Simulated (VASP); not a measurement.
# Rb3Br2Cl (P1) in VASP: single point with PBEsol

Aim: the single point of Rb3Br2Cl with PBEsol.

All numbers are computed with VASP 6.6.1; they aren't measurements. Logs are shortened: lines on timing, memory, paths and dates and some standing lists are left out, and cuts for length are marked.

### Step 1. The cell of the first run

The typed cell holds 18 atoms: a = 6.928 Å, b = 10.931 Å, c = 10.953 Å, α = 84.25°, β = 71.57°, γ = 71.53°.

### Step 2. Single point, PBEsol

The input, INCAR:

```
SYSTEM = Rb3Br2Cl
PREC = Accurate
ENCUT = 520
EDIFF = 1E-6
ISMEAR = -1
SIGMA = 0.1034
LREAL = Auto
LASPH = .True.
NELM = 80
ALGO = Normal
ISIF = 2
LWAVE = .False.
LCHARG = .True.
GGA = PS
LELF = .True.
LVHAR = .True.
NBANDS = 87
```

The input, KPOINTS:

```
Automatic mesh
0
Gamma
  2 2 2
  0.5 0.5 0.5
```

The input, POSCAR:

```
Rb3Br2Cl
1.0
   -4.8985086165     -4.8985086165      0.0000000000
   -2.4492543083     -2.4492543083     10.3676134828
   -9.7970172330      4.8985086165      0.0000000000
Rb Br Cl
9 6 3
Direct
   -0.0045561269      0.3336394635      0.6751931916
    0.6717131052      0.3402500494      0.3215985633
    0.3798476368      0.3043798850      0.0029628746
    0.6236999454      0.0007423116      0.6875847182
    0.3434328073      0.0075790827      0.3181428857
    0.0306634929     -0.0111236786      0.0031472164
    0.3376103990      0.6552235971      0.6640322436
    0.9646683800      0.6665316962      0.3239677878
    0.6292672809      0.6598795385      0.0064599254
    0.8040332807      0.6975606307      0.6849763052
    0.5195396352      0.6728012200      0.3272003363
    0.1589714231      0.6495518965      0.0078082269
    0.5033506191      0.3494100167      0.6813064128
    0.1846685342      0.3295359154      0.3320940707
    0.8098431367      0.3558698447      0.0040480348
    0.1509409324      0.0082372863      0.6924355824
    0.8331045556      0.0194902135      0.3136622702
    0.4621834095      0.0138749386      0.0014293466
```

Potentials or basis: VASP PAW PBE potentials, release 64 (Rb_sv, Br, Cl).

On the command line:

```console
> cat potpaw_PBE.64/Rb_sv/POTCAR potpaw_PBE.64/Br/POTCAR potpaw_PBE.64/Cl/POTCAR > POTCAR
> mpirun -np 1 vasp_std > vasp.out
```

OUTCAR:

```text
SYSTEM = Rb3Br2Cl
   PREC = Accurate
   ENCUT = 520
   EDIFF = 1E-6
   ISMEAR = -1
   LREAL = Auto
   LASPH = .True.
   NELM = 80
   ISIF = 2
   GGA = PS

 ion  position               nearest neighbor table
   1  0.995  0.334  0.675-  13 3.34  16 3.38  15 3.43  14 3.57  13 3.60  10 3.77   3 4.70   4 4.74
                             7 4.80   7 4.82   9 4.83   6 4.94   5 5.02   8 5.03   3 5.04   2 5.04
   2  0.672  0.340  0.322-  15 3.30  17 3.33  14 3.38  11 3.45  14 3.56  13 3.74   8 4.63   3 4.65
                             9 4.67   7 4.83   5 4.87   5 4.91   6 4.92   3 4.96   1 5.04   8 5.06
   3  0.380  0.304  0.003-  18 3.04  15 3.21  13 3.38  14 3.43  12 3.59  15 3.80   5 4.50   4 4.57
                             2 4.65   1 4.70   6 4.73   9 4.73   6 4.80   2 4.96   1 5.04   8 5.05
   4  0.624  0.001  0.688-  10 3.15  16 3.23  18 3.26  13 3.63  16 3.70  17 3.90   6 4.48   3 4.57
                             1 4.74   9 4.84   7 4.85   5 5.00   1 5.05   6 5.07   8 5.13   7 5.13
   5  0.343  0.008  0.318-  18 3.30  14 3.34  17 3.42  11 3.47  17 3.51  16 3.89   3 4.50   6 4.67
                             8 4.73   9 4.86   2 4.87   6 4.87   2 4.91   4 5.00   1 5.02   7 5.13
   6  0.031  0.989  0.003-  18 3.08  16 3.24  17 3.25  12 3.53  15 3.81  18 3.87   4 4.48   9 4.56
                             5 4.67   3 4.73   8 4.74   3 4.80   5 4.87   2 4.92   1 4.94   7 4.94
   7  0.338  0.655  0.664-  13 3.18  10 3.48  11 3.51  10 3.51  12 3.57  16 3.67   8 4.77   1 4.80
                             9 4.80   1 4.82   2 4.83   4 4.85   6 4.94   3 5.07   5 5.13   4 5.13
   8  0.965  0.667  0.324-  11 3.05  12 3.30  14 3.52  17 3.67  10 3.77  11 3.88   2 4.63   5 4.73
                             6 4.74   9 4.77   7 4.77   9 4.80   1 5.03   3 5.05   2 5.06   4 5.13
   9  0.629  0.660  0.006-  15 3.16  12 3.29  11 3.36  10 3.37  12 3.64  18 3.67   6 4.56   2 4.67
                             3 4.73   8 4.77   8 4.80   7 4.80   1 4.83   4 4.84   5 4.86   7 5.14
  10  0.804  0.698  0.685-   4 3.15   9 3.37   7 3.48   7 3.51   8 3.77   1 3.77
  11  0.520  0.673  0.327-   8 3.05   9 3.36   2 3.45   5 3.47   7 3.51   8 3.88
  12  0.159  0.650  0.008-   9 3.29   8 3.30   6 3.53   7 3.57   3 3.59   9 3.64
  13  0.503  0.349  0.681-   7 3.18   1 3.34   3 3.38   1 3.60   4 3.63   2 3.74
  14  0.185  0.330  0.332-   5 3.34   2 3.38   3 3.43   8 3.52   2 3.56   1 3.57
  15  0.810  0.356  0.004-   9 3.16   3 3.21   2 3.30   1 3.43   3 3.80   6 3.81
  16  0.151  0.008  0.692-   4 3.23   6 3.24   1 3.38   7 3.67   4 3.70   5 3.89
  17  0.833  0.019  0.314-   6 3.25   2 3.33   5 3.42   5 3.51   8 3.67   4 3.90
  18  0.462  0.014  0.001-   3 3.04   6 3.08   4 3.26   5 3.30   9 3.67   6 3.87

  LATTYP: Found a face centered orthorhombic cell.
 ALAT       =     6.9275373209
 B/A-ratio  =     2.9931599074
 C/A-ratio  =     3.0000000000

  Lattice vectors:

 A1 = (  -7.3477629248,   7.3477629247,  10.3676134828)
 A2 = (  -9.7970172330,   4.8985086165,   0.0000000000)
 A3 = (  -2.4492543083,  -2.4492543083,  10.3676134828)

Analysis of symmetry for initial positions (statically):
=====================================================================
 Subroutine PRICEL returns:
 Original cell was already a primitive cell.

 Routine SETGRP: Setting up the symmetry group for a
 face centered orthorhombic supercell.

 Subroutine GETGRP returns: Found  1 space group operations
 (whereof  1 operations were pure point group operations)
 out of a pool of  8 trial point group operations.

The static configuration has the point symmetry C_1 .

Analysis of symmetry for dynamics (positions and initial velocities):
=====================================================================
 Subroutine PRICEL returns:
 Original cell was already a primitive cell.

 Routine SETGRP: Setting up the symmetry group for a
 face centered orthorhombic supercell.

 Subroutine GETGRP returns: Found  1 space group operations
 (whereof  1 operations were pure point group operations)
 out of a pool of  8 trial point group operations.

The dynamic configuration has the point symmetry C_1 .

 Subroutine INISYM returns: Found  1 space group operations
 (whereof  1 operations are pure point group operations),
 and found     1 'primitive' translations

----------------------------------------------------------------------------------------

                                     Primitive cell

  volume of cell :     746.3247

  direct lattice vectors                    reciprocal lattice vectors
    -4.898508617 -4.898508617  0.000000000    -0.068047922 -0.136095844 -0.048227107
    -2.449254308 -2.449254308 10.367613483     0.000000000  0.000000000  0.096454213
    -9.797017233  4.898508617  0.000000000    -0.068047922  0.068047922  0.000000000

  length of vectors
     6.927537321 10.930924145 10.953398255     0.159619712  0.096454213  0.096234294

  position of ions in fractional coordinates (direct lattice)
[... 54 lines left out ...]

  Length of vectors
     0.079809856  0.048227107  0.048117147

  Shift w.r.t. Gamma in fractional coordinates (k-lattice)
     0.500000000  0.500000000  0.500000000

 Subroutine IBZKPT returns following result:
 ===========================================

 Found     16 irreducible k-points:

 Following reciprocal coordinates:
            Coordinates               Weight
  0.250000  0.250000  0.250000      2.000000
  0.250000  0.000000  0.000000      2.000000
 -0.250000  0.000000 -0.250000      2.000000
 -0.250000 -0.250000  0.000000      2.000000
 -0.250000  0.250000  0.250000      2.000000
 -0.250000  0.500000  0.500000      2.000000
[... 8 lines left out ...]
  0.250000  0.000000 -0.250000      2.000000
  0.250000  0.250000  0.500000      2.000000
   k-points           NKPTS =     16   k-points in BZ     NKDIM =     16   number of bands    NBANDS=     87
   number of dos      NEDOS =    301   number of ions     NIONS =     18
   total plane-waves  NPLWV = 381024
   dimension x,y,z NGX =    54 NGY =   84 NGZ =   84
   dimension x,y,z NGXF=   108 NGYF=  168 NGZF=  168
   ions per type =               9   6   3
   NGX,Y,Z   is equivalent  to a cutoff of  12.96, 12.78, 12.75 a.u.
   NGXF,Y,Z  is equivalent  to a cutoff of  25.92, 25.55, 25.50 a.u.
 SYSTEM =  Rb3Br2Cl
   PREC   = accura    normal or accurate (medium, high low for compatibility)
   ISTART =      0    job   : 0-new  1-cont  2-samecut
   ICHARG =      2    charge: 1-file 2-atom 10-const
   ISPIN  =      1    spin polarized calculation?
   LNONCOLLINEAR =      F non collinear calculations
   LSORBIT =      F    spin-orbit coupling
   LASPH  =      T    aspherical Exc in radial PAW
   ENCUT  =  520.0 eV  38.22 Ry    6.18 a.u.  12.88 20.32 20.37*2*pi/ulx,y,z
   NELM   =     80;   NELMIN=  2; NELMDL= -5     # of ELM steps
   EDIFF  = 0.1E-05   stopping-criterion for ELM
   LREAL  =      T    real-space projection
   EDIFFG = 0.1E-04   stopping-criterion for IOM
   NSW    =      0    number of steps for IOM
   IBRION =     -1    ionic relax: 0-MD 1-quasi-New 2-CG
   NFREE  =      0    steps in history (QN), initial steepest desc. (CG)
   ISIF   =      2    stress and relaxation
   ISYM   =      2    0-nonsym 1-usesym 2-fastsym
   POTIM  = 0.5000    time-step for ionic-motion
   TEBEG  =    0.0;   TEEND  =   0.0 temperature during run
   PSTRESS=    0.0 pullay stress
   NELECT =     144.0000    total number of electrons
   NUPDOWN=      -1.0000    fix difference up-down
   EMIN   =  10.00;   EMAX   =-10.00  energy-range for DOS
   EFERMI =   0.00;   METHOD = LEGACY
   ISMEAR =    -1;   SIGMA  =   0.10  broadening in eV -4-tet -1-fermi 0-gaus
   EFERMI_NEDOS =   21; number of points for ismear=-14 and -15
   IALGO  =     38    algorithm
   IMIX   =      4    mixing-type and parameters
     AMIX     =   0.40;   BMIX     =  1.00
     AMIX_MAG =   1.60;   BMIX_MAG =  1.00
  volume/ion in A,a.u.               =      41.46       279.80
  Fermi-wavevector in a.u.,A,eV,Ry     =   0.945990  1.787661 12.175805  0.894896
  Thomas-Fermi vector in A             =   2.073944
   LORBIT       =      0    0 simple, 1 ext, 2 COOP (PROOUT), +10 PAW based schemes
   GGA     = PS    functional components
   LHFCALC =     F    Hartree Fock is set to
   AEXX    =    0.0000 exact exchange contribution
   IVDW    =     0    specifies the selected vdW correction
   LEPSILON=     F    determine dielectric tensor
   LRPA    =     F    only Hartree local field effects (RPA)
 non-spin polarized calculation
  energy-cutoff  :      520.00
  volume of cell :      746.32
 maximum number of plane-waves:     20102
 NGX is ok and might be reduce to    54
   NGX = 25   NGY = 41   NGZ = 41

 number of electron     143.9999999 magnetization

 Free energy of the ion-electron system (eV)
  ---------------------------------------------------
  ext. energy  EPLUGINS =         0.00000000
  ---------------------------------------------------
  free energy    TOTEN  =       -57.95105983 eV

  energy without entropy =      -57.95105982  energy(sigma->0) =      -57.95105982

 E-fermi :   0.4059     XC(G=0):  -7.1264

 val. band max:       -2.0940443279   @ k =  -0.2500   0.0000  -0.2500
 cond. band min:       2.6477213080   @ k =   0.2500   0.2500   0.2500
 fundamental gap:      4.7417656359
 Fermi energy:         0.4059273405

 k-point     1 :       0.2500    0.2500    0.2500
  band No.  band energies     occupation
      1     -26.5797      2.00000
      2     -26.5736      2.00000
      3     -26.5674      2.00000
      4     -26.4813      2.00000
      5     -26.4636      2.00000
      6     -26.4143      2.00000
[... 1381 lines left out ...]
     83       4.7608      0.00000
     84       4.7783      0.00000
 [bands above 84 left out]

------------------------ aborting loop because EDIFF is reached ----------------------------------------

  FORCE on cell =-STRESS in cart. coord.  units (eV):
  Direction    XX          YY          ZZ          XY          YZ          ZX
  --------------------------------------------------------------------------------------
  -------------------------------------------------------------------------------------
  Total       -1.6505294     -1.5499571     -0.6417483      0.6000250     -0.1181887      0.0325870
  in kB       -3.5432846     -3.3273805     -1.3776774      1.2881076     -0.2537223      0.0699564
  external PRESSURE =      -2.7494475 kB  Pullay stress =       0.0000000 kB

 VOLUME and BASIS-vectors are now :
 -----------------------------------------------------------------------------
  energy-cutoff  :      520.00
  volume of cell :      746.32
      direct lattice vectors                 reciprocal lattice vectors
    -4.898508617 -4.898508617  0.000000000    -0.068047922 -0.136095844 -0.048227107
    -2.449254308 -2.449254308 10.367613483     0.000000000  0.000000000  0.096454213
    -9.797017233  4.898508617  0.000000000    -0.068047922  0.068047922  0.000000000

 POSITION                                       TOTAL-FORCE (eV/Angst)
 -----------------------------------------------------------------------------------
    -12.30824     -2.38592      3.45905        -0.059053     -0.094193     -0.045498
     -7.27446     -2.54840      3.52758        -0.172914      0.058628     -0.143875
     -2.63522     -2.59168      3.15569         0.210273      0.237353      0.378328
     -9.79330      0.31112      0.00770        -0.025188     -0.185022      0.330005
     -4.81772     -0.14245      0.07858        -0.042582      0.104131     -0.054900
     -2.60305     -2.55680     10.25229         0.227851      0.203327      0.042331
[... 10 lines left out ...]
     -7.20166     -2.59223      0.20207        -0.039925      0.073824     -0.105121
     -2.31200     -2.29099      0.14385        -0.191099     -0.115643     -0.324016
 -----------------------------------------------------------------------------------
    total drift:                               -0.003096     -0.004130      0.000826

  FREE ENERGIE OF THE ION-ELECTRON SYSTEM (eV)
  ---------------------------------------------------
  free  energy   TOTEN  =       -57.9510598253 eV

  energy  without entropy=      -57.9510598242  energy(sigma->0) =      -57.95105982
```

Run time: 62 min. Hardware: 1 thread of Intel Xeon 8259CL, shared host; peak memory 1.1 GiB.

Results:

| Property | Result |
| --- | --- |
| Free energy | -57.9511 eV |
| Pressure | -0.3 GPa |
| Largest force | 0.677 eV/Å |
| Band gap on the k mesh | 4.74 eV |

Forces on the atoms (eV/Å):
```
Rb  -0.059 -0.094 -0.045
Rb  -0.173  0.059 -0.144
Rb   0.210  0.237  0.378
Rb  -0.025 -0.185  0.330
Rb  -0.043  0.104 -0.055
Rb   0.228  0.203  0.042
Rb  -0.036  0.119  0.430
Rb  -0.564 -0.364  0.083
Rb  -0.108 -0.205  0.333
Br   0.151 -0.145 -0.457
Br   0.324  0.514  0.029
Br   0.141 -0.002  0.087
Br   0.212 -0.022 -0.325
Br  -0.004  0.144  0.127
Br  -0.140 -0.268 -0.401
Cl   0.116 -0.052  0.016
Cl  -0.040  0.074 -0.105
Cl  -0.191 -0.116 -0.324
```

Caveat: the atoms stand as in a frame of molecular dynamics; the PAW data sets were made with another functional, which shifts forces and pressure a little; a shifted mesh leaves out Γ, where band edges can lie. A k mesh can miss the band edges.
